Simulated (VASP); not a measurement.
# Ta2O5 (Pmm2) in VASP: further runs, part 2 of 2

VASP 6.6.1.

### 3 Single point, r2SCAN (the distance across one plane changed)

File POSCAR:

```
Ta2O5
1.0
   -3.6656528721      0.0000000000      0.0000000000
    0.0000000000     -3.8573466781      0.0000000000
    0.0000000000      0.0000000000     17.4123754614
Ta O
4 10
Direct
    0.5000000000      0.0000000000      0.0332961841
    0.5000000000      0.0000000000      0.4040777437
    0.0000000000      0.0000000000      0.5894685235
    0.0000000000      0.0000000000      0.2186869639
    0.5000000000      0.5000000000      0.0332961841
    0.5000000000      0.5000000000      0.4040777437
    0.0000000000      0.0000000000      0.0999134530
    0.0000000000      0.0000000000      0.4706950126
    0.0000000000      0.5000000000      0.5894685235
    0.0000000000      0.5000000000      0.2186869639
    0.5000000000      0.0000000000      0.5894685235
    0.5000000000      0.0000000000      0.2186869639
    0.0000000000      0.0000000000      0.7082420344
    0.0000000000      0.0000000000      0.3374604748
```

File INCAR.step1:

```
ALGO     = Normal         # electronic algorithm
EDIFF    = 1E-4           # SCF threshold, eV
ENCUT    = 520            # plane-wave cutoff, eV
GGA      = PE             # functional
ISMEAR   = 0              # smearing method
LASPH    = True           # aspherical terms in the spheres
LCHARG   = False          # write CHGCAR
LREAL    = False          # projectors in reciprocal space
LWAVE    = True           # write WAVECAR
NBANDS   = 65             # bands
NELM     = 60             # most SCF steps
PREC     = Accurate       # precision mode
SIGMA    = 0.05           # smearing width, eV
```

File INCAR.step2:

```
ALGO     = Normal         # electronic algorithm
EDIFF    = 1E-6           # SCF threshold, eV
ENCUT    = 520            # plane-wave cutoff, eV
ISIF     = 2              # what is computed and relaxed
ISMEAR   = 0              # smearing method
ISTART   = 1            
LASPH    = True           # aspherical terms in the spheres
LCHARG   = False          # write CHGCAR
LMIXTAU  = True         
LREAL    = False          # projectors in reciprocal space
LWAVE    = False          # write WAVECAR
METAGGA  = R2SCAN         # meta-GGA
NBANDS   = 65             # bands
NELM     = 60             # most SCF steps
PREC     = Accurate       # precision mode
SIGMA    = 0.05           # smearing width, eV
```

File KPOINTS:

```
k-points
0
Gamma
  7 7 2
```

Potentials or basis: VASP PAW PBE potentials, release 64 (Ta_pv, O).

The run is started by

```bash
> cat potpaw_PBE.64/Ta_pv/POTCAR potpaw_PBE.64/O/POTCAR > POTCAR
> cp INCAR.step1 INCAR
> mpirun -np 1 vasp_std > vasp.out
> cp INCAR.step2 INCAR
> mpirun -np 1 vasp_std > vasp.out
```

OUTCAR:

```text
EDIFF = 1E-6
   ENCUT = 520
   ISIF = 2
   ISMEAR = 0
   ISTART = 1
   LASPH = True
   LREAL = False
   METAGGA = R2SCAN
   NELM = 60
   PREC = Accurate

 ion  position               nearest neighbor table
   1  0.500  0.000  0.033-   5 1.93   5 1.93   7 2.17   7 2.17
   2  0.500  0.000  0.404-   6 1.93   6 1.93   8 2.17   8 2.17  14 2.17  14 2.17
   3  0.000  0.000  0.589-  11 1.83  11 1.83   9 1.93   9 1.93  13 2.07   8 2.07
   4  0.000  0.000  0.219-  12 1.83  12 1.83  10 1.93  10 1.93   7 2.07  14 2.07
   5  0.500  0.500  0.033-   1 1.93   1 1.93
   6  0.500  0.500  0.404-   2 1.93   2 1.93
   7  0.000  0.000  0.100-   4 2.07   1 2.17   1 2.17
   8  0.000  0.000  0.471-   3 2.07   2 2.17   2 2.17
   9  0.000  0.500  0.589-   3 1.93   3 1.93
  10  0.000  0.500  0.219-   4 1.93   4 1.93
  11  0.500  0.000  0.589-   3 1.83   3 1.83
  12  0.500  0.000  0.219-   4 1.83   4 1.83
  13  0.000  0.000  0.708-   3 2.07
  14  0.000  0.000  0.337-   4 2.07   2 2.17   2 2.17

  LATTYP: Found a simple orthorhombic cell.
 ALAT       =     3.6656528721
 B/A-ratio  =     1.0522945878
 C/A-ratio  =     4.7501430356

  Lattice vectors:

 A1 = (  -3.6656528721,   0.0000000000,   0.0000000000)
 A2 = (   0.0000000000,  -3.8573466781,   0.0000000000)
 A3 = (   0.0000000000,   0.0000000000,  17.4123754614)

Analysis of symmetry for initial positions (statically):
=====================================================================
 Subroutine PRICEL returns:
 Original cell was already a primitive cell.

 Routine SETGRP: Setting up the symmetry group for a
 simple orthorhombic supercell.

 Subroutine GETGRP returns: Found  4 space group operations
 (whereof  4 operations were pure point group operations)
 out of a pool of  8 trial point group operations.

The static configuration has the point symmetry C_2v.

Analysis of symmetry for dynamics (positions and initial velocities):
=====================================================================
 Subroutine PRICEL returns:
 Original cell was already a primitive cell.

 Routine SETGRP: Setting up the symmetry group for a
 simple orthorhombic supercell.

 Subroutine GETGRP returns: Found  4 space group operations
 (whereof  4 operations were pure point group operations)
 out of a pool of  8 trial point group operations.

The dynamic configuration has the point symmetry C_2v.

 Subroutine INISYM returns: Found  4 space group operations
 (whereof  4 operations are pure point group operations),
 and found     1 'primitive' translations

----------------------------------------------------------------------------------------

                                     Primitive cell

  volume of cell :     246.2057

  direct lattice vectors                    reciprocal lattice vectors
    -3.665652872  0.000000000  0.000000000    -0.272802700  0.000000000  0.000000000
     0.000000000 -3.857346678  0.000000000     0.000000000 -0.259245560  0.000000000
     0.000000000  0.000000000 17.412375461     0.000000000  0.000000000  0.057430418

  length of vectors
     3.665652872  3.857346678 17.412375461     0.272802700  0.259245560  0.057430418

  position of ions in fractional coordinates (direct lattice)
     0.500000000  0.000000000  0.033296184
[... 90 lines left out ...]
   NGX,Y,Z   is equivalent  to a cutoff of  12.70, 12.93, 13.37 a.u.
   NGXF,Y,Z  is equivalent  to a cutoff of  25.40, 25.86, 26.73 a.u.
 SYSTEM =  unknown system
   PREC   = accura    normal or accurate (medium, high low for compatibility)
   ISTART =      1    job   : 0-new  1-cont  2-samecut
   ICHARG =      0    charge: 1-file 2-atom 10-const
   ISPIN  =      1    spin polarized calculation?
   LNONCOLLINEAR =      F non collinear calculations
   LSORBIT =      F    spin-orbit coupling
   LASPH  =      T    aspherical Exc in radial PAW
   ENCUT  =  520.0 eV  38.22 Ry    6.18 a.u.   6.82  7.17 32.38*2*pi/ulx,y,z
   NELM   =     60;   NELMIN=  2; NELMDL=  0     # of ELM steps
   EDIFF  = 0.1E-05   stopping-criterion for ELM
   LREAL  =      F    real-space projection
   EDIFFG = 0.1E-04   stopping-criterion for IOM
   NSW    =      0    number of steps for IOM
   IBRION =     -1    ionic relax: 0-MD 1-quasi-New 2-CG
   NFREE  =      0    steps in history (QN), initial steepest desc. (CG)
   ISIF   =      2    stress and relaxation
   ISYM   =      2    0-nonsym 1-usesym 2-fastsym
   POTIM  = 0.5000    time-step for ionic-motion
   TEBEG  =    0.0;   TEEND  =   0.0 temperature during run
   PSTRESS=    0.0 pullay stress
   NELECT =     104.0000    total number of electrons
   NUPDOWN=      -1.0000    fix difference up-down
   EMIN   =  10.00;   EMAX   =-10.00  energy-range for DOS
   EFERMI =   0.00;   METHOD = LEGACY
   ISMEAR =     0;   SIGMA  =   0.05  broadening in eV -4-tet -1-fermi 0-gaus
   EFERMI_NEDOS =   21; number of points for ismear=-14 and -15
   IALGO  =     38    algorithm
   IMIX   =      4    mixing-type and parameters
     AMIX     =   0.40;   BMIX     =  1.00
     AMIX_MAG =   1.60;   BMIX_MAG =  1.00
  volume/ion in A,a.u.               =      17.59       118.68
  Fermi-wavevector in a.u.,A,eV,Ry     =   1.228344  2.321233 20.528857  1.508828
  Thomas-Fermi vector in A             =   2.363273
   LORBIT       =      0    0 simple, 1 ext, 2 COOP (PROOUT), +10 PAW based schemes
   METAGGA = R2SCAN    functional components
   LHFCALC =     F    Hartree Fock is set to
   AEXX    =    0.0000 exact exchange contribution
   IVDW    =     0    specifies the selected vdW correction
   LEPSILON=     F    determine dielectric tensor
   LRPA    =     F    only Hartree local field effects (RPA)
 non-spin polarized calculation
 Gauss-broadening in eV      SIGMA  =   0.05
  energy-cutoff  :      520.00
  volume of cell :      246.21
 maximum number of plane-waves:      6660
 NGX is ok and might be reduce to    28
   NGX = 13   NGY = 15   NGZ = 65

 number of electron     104.0000025 magnetization

 Free energy of the ion-electron system (eV)
  ---------------------------------------------------
  ext. energy  EPLUGINS =         0.00000000
  ---------------------------------------------------
  free energy    TOTEN  =      -284.65839271 eV

  energy without entropy =     -284.63033773  energy(sigma->0) =     -284.64436522

 E-fermi :  -0.0444     XC(G=0):  -8.9755

 val. band max:       -0.0458555260   @ k =   0.0000   0.4286   0.5000
 cond. band min:      -0.0411536724   @ k =   0.1429   0.2857   0.0000
 fundamental gap:      0.0047018536
 Fermi energy:        -0.0444286260

 k-point     1 :       0.0000    0.0000    0.0000
  band No.  band energies     occupation
      1     -38.1222      2.00000
      2     -38.0271      2.00000
      3     -38.0027      2.00000
      4     -37.9278      2.00000
      5     -37.7475      2.00000
      6     -37.6035      2.00000
[... 1597 lines left out ...]
     63       4.9288      0.00000
     64       5.6556      0.00000

 [... further k-points ...]

 [bands above 64 left out]

------------------------ aborting loop because EDIFF is reached ----------------------------------------

  FORCE on cell =-STRESS in cart. coord.  units (eV):
  Direction    XX          YY          ZZ          XY          YZ          ZX
  --------------------------------------------------------------------------------------
  -------------------------------------------------------------------------------------
  Total       10.8657809      3.7023270     -7.8765739      0.0000000      0.0000000      0.0000000
  in kB       70.7088046     24.0928027    -51.2566130      0.0000000      0.0000000      0.0000000
  external PRESSURE =      14.5149981 kB  Pullay stress =       0.0000000 kB

 VOLUME and BASIS-vectors are now :
 -----------------------------------------------------------------------------
  energy-cutoff  :      520.00
  volume of cell :      246.21
      direct lattice vectors                 reciprocal lattice vectors
    -3.665652872  0.000000000  0.000000000    -0.272802700  0.000000000  0.000000000
     0.000000000 -3.857346678  0.000000000     0.000000000 -0.259245560  0.000000000
     0.000000000  0.000000000 17.412375461     0.000000000  0.000000000  0.057430418

 POSITION                                       TOTAL-FORCE (eV/Angst)
 -----------------------------------------------------------------------------------
     -1.83283      0.00000      0.57977         0.000000      0.000000      4.290092
     -1.83283      0.00000      7.03595         0.000000      0.000000      1.066270
      0.00000      0.00000     10.26405         0.000000      0.000000      4.316204
      0.00000      0.00000      3.80786         0.000000      0.000000      1.801303
     -1.83283     -1.92867      0.57977         0.000000      0.000000     -0.827115
     -1.83283     -1.92867      7.03595         0.000000      0.000000     -0.164647
      0.00000      0.00000      1.73973         0.000000      0.000000     -4.450059
      0.00000      0.00000      8.19592         0.000000      0.000000     -0.998053
      0.00000     -1.92867     10.26405         0.000000      0.000000     -0.155811
      0.00000     -1.92867      3.80786         0.000000      0.000000     -0.331651
     -1.83283      0.00000     10.26405         0.000000      0.000000     -1.140878
     -1.83283      0.00000      3.80786         0.000000      0.000000     -0.104263
      0.00000      0.00000     12.33218         0.000000      0.000000     -2.357885
      0.00000      0.00000      5.87599         0.000000      0.000000     -0.943507
 -----------------------------------------------------------------------------------
    total drift:                               -0.000000      0.000000      0.001158

  FREE ENERGIE OF THE ION-ELECTRON SYSTEM (eV)
  ---------------------------------------------------
  free  energy   TOTEN  =      -284.6583927138 eV

  energy  without entropy=     -284.6303377258  energy(sigma->0) =     -284.64436522
```

Run time: 72 min. Hardware: 1 thread of Oxide Virtual Turin-like, shared host; peak memory 0.57 GiB.

Results:

```
Free energy            : -284.6584 eV
Pressure               : 1.5 GPa
Largest force          : 4.450 eV/Å
Band gap on the k mesh : zero (bands 52 and 53 overlap by 0.26 eV)
```

Forces on the atoms (eV/Å):
```
Ta   0.000  0.000  4.290
Ta   0.000  0.000  1.066
Ta   0.000  0.000  4.316
Ta   0.000  0.000  1.801
O    0.000  0.000 -0.827
O    0.000  0.000 -0.165
O    0.000  0.000 -4.450
O    0.000  0.000 -0.998
O    0.000  0.000 -0.156
O    0.000  0.000 -0.332
O    0.000  0.000 -1.141
O    0.000  0.000 -0.104
O    0.000  0.000 -2.358
O    0.000  0.000 -0.944
```

Stress tensor (GPa, compression positive):
```
 7.07  0.00  0.00
 0.00  2.41  0.00
 0.00  0.00 -5.13
```

Levels at points of the mesh, in eV from the Fermi level:
| k point | band 49 | band 50 | band 51 | band 52 | band 53 | band 54 | band 55 | band 56 |
| --- | --- | --- | --- | --- | --- | --- | --- | --- |
| (0.00, 0.00, 0.00) | -0.74 | -0.60 | -0.46 | -0.34 | -0.22 | 0.52 | 0.66 | 1.06 |
| (0.00, 0.00, 0.50) | -0.76 | -0.60 | -0.45 | -0.34 | -0.22 | 0.52 | 0.66 | 1.06 |

Caveat: the cell differs from its parent crystal (the distance across one plane changed); the stress differs along the axes, from -5 to 7 GPa; the PAW data sets were made with another functional, which shifts forces and pressure a little; spin-orbit coupling is left out, which moves the levels of the heavy elements.

The gap in the log of VASP goes by the Fermi energy; the results here count the filled bands.